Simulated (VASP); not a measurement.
# Lattice of Sr2CuO3, functional by functional

Aim: relax Sr2CuO3 at several levels of theory and compare the cells. The starting structure is a measured crystal structure from the Crystallography Open Database. The first relaxation on each setting starts from this cell expanded by 3 % in volume.

Method: Kohn-Sham DFT with plane waves and PAW; PBEsol, LDA, PBE, PBEsol + D3(BJ), r2SCAN, PBEsol+U (Cu d 7 eV), LDA+U (Cu d 7 eV) and r2SCAN + rVV10, in VASP 6.6.1.

### 1. Starting point

It takes space group Immm (No. 71, orthorhombic). Conventional cell: a = 3.503 Å, b = 3.916 Å, c = 12.716 Å, α = 90.00°, β = 90.00°, γ = 90.00°. Nearest to Sr lie 7 O at 2.51 to 2.63 Å. Nearest to Cu lie 4 O at 1.96 to 1.97 Å. Nearest to O lie 1 Cu at 1.97 Å and 5 Sr at 2.51 to 2.63 Å. Nearest to O lie 2 Cu at 1.96 Å and 4 Sr at 2.57 Å. Farther neighbours and most contacts between anions are not listed.

Structure file:

```xyz
6
Lattice="-3.5032 0.0000 0.0000 0.0000 3.9159 0.0000 1.7516 -1.9580 -6.3582" Properties=species:S:1:pos:R:3 pbc="T T T"
Sr   -1.7516    0.0000   -1.8807
Sr    0.0000    1.9579   -4.4774
Cu    0.0000    1.9580    0.0000
O    -1.7516    0.0000   -4.3909
O     0.0000    1.9580   -1.9672
O     0.0000    0.0000    0.0000
```

### 2. Relaxation with PBEsol

PBEsol restores the gradient expansion of exchange and is tuned for the cells of solids. This run starts from the cell of an earlier relaxation, which isn't shown; the restart sets up the plane waves anew.

Input file INCAR:

```
SYSTEM = Sr2CuO3
PREC = Accurate
ENCUT = 520
EDIFF = 1E-06
NELM = 100
ISMEAR = 0
SIGMA = 0.05
LREAL = .FALSE.
ALGO = Normal
GGA = PS
NBANDS = 34
ISPIN = 2
MAGMOM = 0 0 0.6 0 0 0
LASPH = .TRUE.
LMAXMIX = 4
LORBIT = 11
LWAVE = .FALSE.
LCHARG = .FALSE.
KPAR = 8
IBRION = 2
NSW = 50
ISIF = 3
EDIFFG = -0.006
```

Input file POSCAR:

```
Sr2CuO3
1.0
   -3.4946300057      0.0000000000      0.0000000000
    0.0000000000      3.9132513990      0.0000000000
    1.7473150029     -1.9566256995     -6.2645256437
Sr Cu O
2 1 3
Direct
    0.6468859442      0.1468859442      0.2937718883
    0.3531140558      0.8531140558      0.7062281117
    0.0000000000      0.5000000000      0.0000000000
    0.8453875477      0.3453875477      0.6907750955
    0.1546124523      0.6546124523      0.3092249045
    0.0000000000      0.0000000000      0.0000000000
```

Input file KPOINTS:

```
Automatic mesh
0
Gamma
8 8 8
0 0 0
```

PAW data sets: Sr_sv, Cu and O (PBE family, release 64).

The run is started by

```
$ mpirun -np 8 vasp_std
```

The log of the run:

```text
[banner, memory and clock lines left out]
running    8 mpi-ranks, on    1 nodes
 distrk:  each k-point on    1 cores,    8 groups
 distr:  one band on    1 cores,    1 groups

 POSCAR found type information on POSCAR SrCuO
 POSCAR found :  3 types and       6 ions
|                                                                             |
|           W    W    AA    RRRRR   N    N  II  N    N   GGGG   !!!           |
|           W    W   A  A   R    R  NN   N  II  NN   N  G    G  !!!           |
|           W    W  A    A  R    R  N N  N  II  N N  N  G       !!!           |
|           W WW W  AAAAAA  RRRRR   N  N N  II  N  N N  G  GGG   !            |
|           WW  WW  A    A  R   R   N   NN  II  N   NN  G    G                |
|           W    W  A    A  R    R  N    N  II  N    N   GGGG   !!!           |
|                                                                             |
|     For optimal performance we recommend to set                             |
|       NCORE = 2 up to number-of-cores-per-socket                            |
|     NCORE specifies how many cores store one orbital (NPAR=cpu/NCORE).      |
|     This setting can greatly improve the performance of VASP for DFT.       |
|     The default, NCORE=1 might be grossly inefficient on modern             |
|     multi-core architectures or massively parallel machines. Do your        |
|     Unfortunately you need to use the default for GW and RPA                |
|     calculations (for HF NCORE is supported but not extensively tested      |
|     yet).                                                                   |
|                                                                             |

|                                                                             |
|               ----> ADVICE to this user running VASP <----                  |
|                                                                             |
|     You enforced a specific xc type in the INCAR file but a different       |
|     [... a line on the potential file left out ...]
|     I HOPE YOU KNOW WHAT YOU ARE DOING!                                     |
|                                                                             |

 LDA part: xc-table for (Slater+PW92), standard interpolation
 POSCAR, INCAR and KPOINTS ok, starting setup
 FFT: planning ... GRIDC
 FFT: planning ... GRID_SOFT
 FFT: planning ... GRID
 WAVECAR not read
 entering main loop
       N       E                     dE             d eps       ncg     rms          rms(c)
DAV:   1     0.464501595086E+03    0.46450E+03   -0.22805E+04 12986   0.160E+03
DAV:   2     0.100363714279E+02   -0.45447E+03   -0.41514E+03 14228   0.411E+02
DAV:   3    -0.431620185257E+02   -0.53198E+02   -0.51346E+02 19134   0.136E+02
DAV:   4    -0.456014881465E+02   -0.24395E+01   -0.24172E+01 20024   0.265E+01
DAV:   5    -0.457020654719E+02   -0.10058E+00   -0.10048E+00 19656   0.431E+00    0.362E+01
DAV:   6    -0.462771497635E+02   -0.57508E+00   -0.11566E+02 16918   0.154E+02    0.293E+01
DAV:   7    -0.367004984921E+02    0.95767E+01   -0.30384E+01 18576   0.949E+01    0.173E+01
DAV:   8    -0.376843587944E+02   -0.98386E+00   -0.10174E+01 17890   0.861E+01    0.953E+00
DAV:   9    -0.365210207673E+02    0.11633E+01   -0.63642E+00 17508   0.500E+01    0.241E+00
DAV:  10    -0.365034649954E+02    0.17556E-01   -0.66629E-01 20472   0.127E+01    0.821E-01
DAV:  11    -0.365090806851E+02   -0.56157E-02   -0.49953E-02 16662   0.110E+00    0.897E-01
DAV:  12    -0.365092295337E+02   -0.14885E-03   -0.30464E-03 20804   0.222E-01    0.913E-01
DAV:  13    -0.365108985825E+02   -0.16690E-02   -0.17151E-03 19386   0.618E-01    0.674E-01
DAV:  14    -0.365082159739E+02    0.26826E-02   -0.77760E-03 20410   0.245E+00    0.565E-01
DAV:  15    -0.365085351591E+02   -0.31919E-03   -0.19304E-03 20656   0.893E-01    0.488E-01
DAV:  16    -0.365087352908E+02   -0.20013E-03   -0.99290E-04 19026   0.382E-01    0.200E-01
DAV:  17    -0.365087011998E+02    0.34091E-04   -0.13979E-04 17038   0.806E-02    0.178E-01
DAV:  18    -0.365086897459E+02    0.11454E-04   -0.64083E-05 21184   0.845E-02    0.951E-02
DAV:  19    -0.365086688680E+02    0.20878E-04   -0.43020E-05 18534   0.170E-01    0.587E-02
DAV:  20    -0.365086687315E+02    0.13647E-06   -0.23785E-05 19112   0.640E-02    0.241E-02
DAV:  21    -0.365086691497E+02   -0.41823E-06   -0.23901E-06 11258   0.205E-02
   1 F= -.36508669E+02 E0= -.36508435E+02  d E =-.365087E+02  mag=     0.2421
 curvature:   0.00 expect dE= 0.000E+00 dE for cont linesearch  0.000E+00
 trial: gam= 0.00000 g(F)=  0.223E-05 g(S)=  0.799E-05 ort = 0.000E+00 (trialstep = 0.100E+01)
 search vector abs. value=  0.102E-04
 reached required accuracy - stopping structural energy minimisation
```

Wall time 62 s (8 MPI ranks of Intel Xeon 6975P-C (Granite Rapids), shared host); peak memory 4.7 GiB; 6.7 min of CPU time.

Lines that name or quote the potential files are left out of all logs, and their timing lines are given in words.

OUTCAR, selected parts (step 2):

```text
ion  position               nearest neighbor table
   1  0.647  0.147  0.294-   4 2.49   6 2.54   6 2.54   5 2.63   5 2.63   5 2.63   5 2.63   3 3.20
                             3 3.20   3 3.20   3 3.20   2 3.68   2 3.68   2 3.68   2 3.68   2 3.68
   2  0.353  0.853  0.706-   5 2.49   6 2.54   6 2.54   4 2.63   4 2.63   4 2.63   4 2.63   3 3.20
                             3 3.20   3 3.20   3 3.20   1 3.68   1 3.68   1 3.68   1 3.68   1 3.68
   3  0.000  0.500  0.000-   4 1.94   5 1.94   6 1.96   6 1.96   1 3.20   2 3.20   1 3.20   2 3.20
                             1 3.20   2 3.20   1 3.20   2 3.20
   4  0.845  0.345  0.691-   3 1.94   1 2.49   2 2.63   2 2.63   2 2.63   2 2.63
   5  0.155  0.655  0.309-   3 1.94   2 2.49   1 2.63   1 2.63   1 2.63   1 2.63
   6  0.000  0.000  0.000-   3 1.96   3 1.96   1 2.54   2 2.54   1 2.54   2 2.54

  LATTYP: Found a body centered orthorhombic cell.
 ALAT       =     3.4946300057
 B/A-ratio  =     1.1197899041
 C/A-ratio  =     3.5852297001

 Subroutine GETGRP returns: Found  8 space group operations
 (whereof  8 operations were pure point group operations)

The static configuration has the point symmetry D_2h.

 Found     95 irreducible k-points:

   k-points           NKPTS =     95   k-points in BZ     NKDIM =     95   number of bands    NBANDS=     34

   dimension x,y,z NGX =    28 NGY =   30 NGZ =   54
   dimension x,y,z NGXF=    56 NGYF=   60 NGZF=  108

   ENCUT  =  520.0 eV  38.22 Ry    6.18 a.u.   6.50  7.28 12.63*2*pi/ulx,y,z

   NELECT =      49.0000    total number of electrons

 k-points in reciprocal lattice and weights: Automatic mesh
   0.00000000  0.00000000  0.00000000       0.002
   0.12500000  0.00000000  0.00000000       0.008
   0.25000000  0.00000000  0.00000000       0.008
   0.37500000  0.00000000  0.00000000       0.008
   0.50000000  0.00000000  0.00000000       0.004
   0.00000000  0.12500000 -0.00000000       0.008
   0.12500000  0.12500000 -0.00000000       0.016
   0.25000000  0.12500000 -0.00000000       0.016
   0.37500000  0.12500000 -0.00000000       0.016
[...]
0.00000000  0.25000000  0.37500000       0.004
   0.00000000  0.00000000  0.50000000       0.002

 average (electrostatic) potential at core
       1 -35.4100       2 -35.4100       3 -67.5733       4 -70.5581       5 -70.5581
       6 -71.0240

 E-fermi :   3.8482

 spin component 1
 k-point     1 :       0.0000    0.0000    0.0000
  band No.  band energies     occupation
    ...
     21       1.9250      1.00000
     22       2.1150      1.00000
     23       2.1753      1.00000
     24       2.2611      1.00000
     25       2.4616      1.00000
     26       5.4084      0.00000
     27       6.9052      0.00000
     28       7.5955      0.00000
     29       9.3656      0.00000
     30       9.4051      0.00000
    ...

 k-point     2 :       0.1250    0.0000    0.0000
  band No.  band energies     occupation
    ...
     21       1.7365      1.00000
     22       1.9767      1.00000
     23       2.1966      1.00000
     24       2.2287      1.00000
     25       2.2957      1.00000
     26       5.7505      0.00000
     27       7.2200      0.00000
     28       8.0638      0.00000
     29       9.4849      0.00000
     30       9.6232      0.00000
    ...

 k-point     3 :       0.2500    0.0000    0.0000
  band No.  band energies     occupation
    ...
     21       1.7081      1.00000
     22       1.7916      1.00000
     23       2.0263      1.00000
     24       2.0491      1.00000
     25       2.3324      1.00000
     26       6.4432      0.00000
     27       8.0453      0.00000
     28       8.9824      0.00000
     29       9.6592      0.00000
     30      10.1414      0.00000
    ...

 k-point     4 :       0.3750    0.0000    0.0000
  band No.  band energies     occupation
    ...
     21       1.4969      1.00000
     22       1.7820      1.00000
     23       1.9046      1.00000
     24       1.9309      1.00000
     25       2.4661      1.00000
     26       7.0135      0.00000
     27       8.8491      0.00000
     28       9.2494      0.00000
     29       9.7694      0.00000
     30      10.3634      0.00000
    ...

 k-point     5 :       0.5000    0.0000    0.0000
  band No.  band energies     occupation
    ...
     21       1.4214      1.00000
     22       1.7425      1.00000
     23       1.8904      1.00000
     24       1.8991      1.00000
     25       2.5401      1.00000
     26       7.1837      0.00000
     27       9.1333      0.00000
     28       9.2684      0.00000
     29       9.7866      0.00000
     30      10.1186      0.00000
    ...

 k-point     6 :       0.0000    0.1250   -0.0000
  band No.  band energies     occupation
    ...
     21       1.7873      1.00000
     22       1.8597      1.00000
     23       2.1916      1.00000
     24       2.4158      1.00000
     25       2.8192      1.00000
     26       5.6939      0.00000
     27       7.1119      0.00000
     28       7.9240      0.00000
     29       9.3060      0.00000
     30       9.5934      0.00000
    ...

  Total       -0.0144330      0.0107353     -0.0258859     -0.0000000      0.0000000      0.0000000
  in kB       -0.2699223      0.2007695     -0.4841139     -0.0000000      0.0000000      0.0000000
  external PRESSURE =      -0.1844222 kB  Pullay stress =       0.0000000 kB

  energy-cutoff  :      520.00
  volume of cell :       85.67
      direct lattice vectors                 reciprocal lattice vectors
    -3.494630006  0.000000000  0.000000000    -0.286153326  0.000000000 -0.079814503
     0.000000000  3.913251399  0.000000000     0.000000000  0.255541977 -0.079814503
     1.747315003 -1.956625699 -6.264525644     0.000000000  0.000000000 -0.159629006

 POSITION                                       TOTAL-FORCE (eV/Angst)
 -----------------------------------------------------------------------------------
     -1.74732      0.00000     -1.84034        -0.000000      0.000000      0.002343
      0.00000      1.95663     -4.42418         0.000000     -0.000000     -0.002343
      0.00000      1.95663      0.00000        -0.000000     -0.000000      0.000000
     -1.74732     -0.00000     -4.32738        -0.000000      0.000000      0.004200
     -0.00000      1.95663     -1.93715         0.000000     -0.000000     -0.004200
      0.00000      0.00000      0.00000         0.000000      0.000000      0.000000
 -----------------------------------------------------------------------------------
    total drift:                               -0.000000     -0.000000     -0.000000

  FREE ENERGIE OF THE ION-ELECTRON SYSTEM (eV)
  ---------------------------------------------------
  free  energy   TOTEN  =       -36.5086691497 eV

  energy  without entropy=      -36.5082009291  energy(sigma->0) =      -36.50843504

 reached required accuracy - stopping structural energy minimisation

 total charge
# of ion       s       p       d       tot
------------------------------------------
    1        2.011   5.779   0.265   8.055
    2        2.011   5.779   0.265   8.055
    3        0.426   0.438   9.114   9.977
    4        1.550   3.400   0.000   4.950
    5        1.550   3.400   0.000   4.950
    6        1.560   3.414   0.000   4.974
--------------------------------------------------
tot          9.108  22.211   9.644  40.962

 magnetization (x)
# of ion       s       p       d       tot
------------------------------------------
    1        0.000   0.000   0.000   0.000
    2        0.000   0.000   0.000   0.000
    3       -0.002   0.004   0.132   0.134
    4        0.001   0.023   0.000   0.024
    5        0.001   0.023   0.000   0.024
    6        0.003   0.044   0.000   0.047
--------------------------------------------------
tot          0.003   0.095   0.132   0.231

[... 6 further parts left out ...]
```

CONTCAR:

```
Sr2CuO3
   1.00000000000000
    -3.4946300056999999    0.0000000000000000    0.0000000000000000
     0.0000000000000000    3.9132513990000000    0.0000000000000000
     1.7473150029000000   -1.9566256995000000   -6.2645256436999999
  Sr              Cu              O
     2     1     3
Direct
     0.6468859442000010    0.1468859442000010    0.2937718883000002
     0.3531140557999990    0.8531140557999990    0.7062281116999998
     0.0000000000000000    0.5000000000000000    0.0000000000000000
     0.8453875476999997    0.3453875476999997    0.6907750955000012
     0.1546124523000003    0.6546124523000003    0.3092249044999988
     0.0000000000000000    0.0000000000000000    0.0000000000000000
```

Experiment finds antiferromagnetic order in this phase (below 5.5 K, arxiv:1501.02334), so this ferromagnetic run describes another state. The PAW data sets were made with PBE, which is usual practice but a small mismatch for other functionals. Oxides and halides of Cu are often magnetic insulators, and a metal at this level, without U or exact exchange, may be an artefact. The run keeps the 8 symmetry operations of its start, so it cannot find a distortion of lower symmetry.

With PBEsol the relaxed cell holds 14.278 Å³ an atom, -1.78 % against the measured cell, with a = 3.495 Å, b = 3.913 Å and c = 12.529 Å.

### 3. Relaxation with LDA

LDA, the lowest rung, knows the local density alone. This run starts from the cell of an earlier relaxation, which isn't shown; the restart sets up the plane waves anew.

Changes to INCAR since step 2:

```diff
@@ -9,3 +9,3 @@
 ALGO = Normal
-GGA = PS
+GGA = CA
 NBANDS = 34
```

Input file POSCAR:

```
Sr2CuO3
1.0
   -3.4534445721      0.0000000000      0.0000000000
    0.0000000000      3.8656355284      0.0000000000
    1.7267222861     -1.9328177642     -6.1935674530
Sr Cu O
2 1 3
Direct
    0.6470557496      0.1470557496      0.2941114993
    0.3529442504      0.8529442504      0.7058885007
    0.0000000000      0.5000000000      0.0000000000
    0.8454805455      0.3454805455      0.6909610910
    0.1545194545      0.6545194545      0.3090389090
    0.0000000000      0.0000000000      0.0000000000
```

KPOINTS is that of step 2.

Potentials, in the order of the species: Sr_sv, Cu and O (LDA family, release 64).

The run is started by

```
$ mpirun -np 8 vasp_std
```

The log of the run:

```text
[banner, memory and clock lines left out]
running    8 mpi-ranks, on    1 nodes
[...]
[... a notice as in an earlier step ...]

 LDA part: xc-table for (Slater(with rela. corr.)+CA(PZ))
 , standard interpolation
 POSCAR, INCAR and KPOINTS ok, starting setup
[...]
entering main loop
       N       E                     dE             d eps       ncg     rms          rms(c)
DAV:   1     0.465355890459E+03    0.46536E+03   -0.22904E+04 13056   0.163E+03
DAV:   2     0.723778783072E+01   -0.45812E+03   -0.41917E+03 14154   0.420E+02
DAV:   3    -0.459469868199E+02   -0.53185E+02   -0.51297E+02 19120   0.137E+02
DAV:   4    -0.483089187826E+02   -0.23619E+01   -0.23412E+01 20264   0.264E+01
[...]
DAV:  15    -0.389746848828E+02    0.39567E-04   -0.10467E-04 19326   0.260E-01    0.263E-02
DAV:  16    -0.389746840412E+02    0.84159E-06   -0.25443E-05 20430   0.739E-02    0.121E-02
DAV:  17    -0.389746839993E+02    0.41957E-07   -0.17869E-06 10496   0.178E-02
   1 F= -.38974684E+02 E0= -.38974014E+02  d E =-.389747E+02  mag=     0.2197
[...]
N       E                     dE             d eps       ncg     rms          rms(c)
DAV:   1    -0.389748383064E+02   -0.15427E-03   -0.36319E-03 17038   0.744E-01    0.123E-01
DAV:   2    -0.389747301256E+02    0.10818E-03   -0.90296E-04 17844   0.767E-01    0.450E-02
DAV:   3    -0.389746932232E+02    0.36902E-04   -0.23797E-04 17052   0.540E-01    0.304E-02
DAV:   4    -0.389746811791E+02    0.12044E-04   -0.31975E-05 20474   0.167E-01    0.151E-02
DAV:   5    -0.389746804563E+02    0.72283E-06   -0.61688E-06 20274   0.177E-02
   2 F= -.38974680E+02 E0= -.38974009E+02  d E =0.354297E-05  mag=     0.2197
 trial-energy change:    0.000004  1 .order   -0.000007   -0.000019    0.000004
 step:   0.8085(harm=  0.8085)  dis= 0.00014  next Energy=   -38.974692 (dE=-0.759E-05)
 reached required accuracy - stopping structural energy minimisation
```

It took 48 s on 8 MPI ranks; peak memory 4.2 GiB; 6.3 min of CPU time.

Parts of OUTCAR (step 3):

```text
  Total       -0.0013329      0.0249538      0.0298444      0.0000000      0.0000000     -0.0000000
  in kB       -0.0258425      0.4838054      0.5786237      0.0000000      0.0000000     -0.0000000
  external PRESSURE =       0.3455289 kB  Pullay stress =       0.0000000 kB

 POSITION                                       TOTAL-FORCE (eV/Angst)
 -----------------------------------------------------------------------------------
     -1.72612     -0.00000     -1.82148         0.000000      0.000000     -0.001369
     -0.00000      1.93261     -4.37153        -0.000000     -0.000000      0.001369
     -1.72612      0.00000     -6.19301         0.000000      0.000000     -0.000000
     -1.72612      0.00000     -4.27895        -0.000000      0.000000      0.001109
      0.00000      1.93261     -1.91406         0.000000     -0.000000     -0.001109
     -1.72612      1.93261     -6.19301         0.000000     -0.000000     -0.000000
 -----------------------------------------------------------------------------------
    total drift:                                0.000000     -0.000000     -0.000000

  FREE ENERGIE OF THE ION-ELECTRON SYSTEM (eV)
  ---------------------------------------------------
  free  energy   TOTEN  =       -38.9746804563 eV

  energy  without entropy=      -38.9733368881  energy(sigma->0) =      -38.97400867

 magnetization (x)
# of ion       s       p       d       tot
------------------------------------------
    1        0.000   0.000   0.000   0.001
    2        0.000   0.000   0.000   0.001
    3       -0.001   0.004   0.115   0.118
    4        0.001   0.022   0.000   0.023
    5        0.001   0.022   0.000   0.023
    6        0.003   0.040   0.000   0.043
--------------------------------------------------
tot          0.004   0.088   0.115   0.208

[... 2 parts as in an earlier step ...]

[... 2 further parts left out ...]
[key lines of the parts left out:]
E-fermi :   4.0286
```

With LDA the relaxed cell holds 13.773 Å³ an atom, -5.26 % against the measured cell, with a = 3.452 Å, b = 3.865 Å and c = 12.386 Å. That is -3.54 % from PBEsol.

[end of part 1 of 3]

[Lines on the potential files, build, host, timing and source positions are cut from VASP's logs without a mark.]

[Logs are printed without paths, hosts, clocks, repeated set-up lines and the standing remarks that a program may print on its own settings, such as how far it seeks lower states.]

[Hosts, paths, dates, database ids (printed as entryN), source tags and the programs' standing remarks are cut or masked in the printed files.]
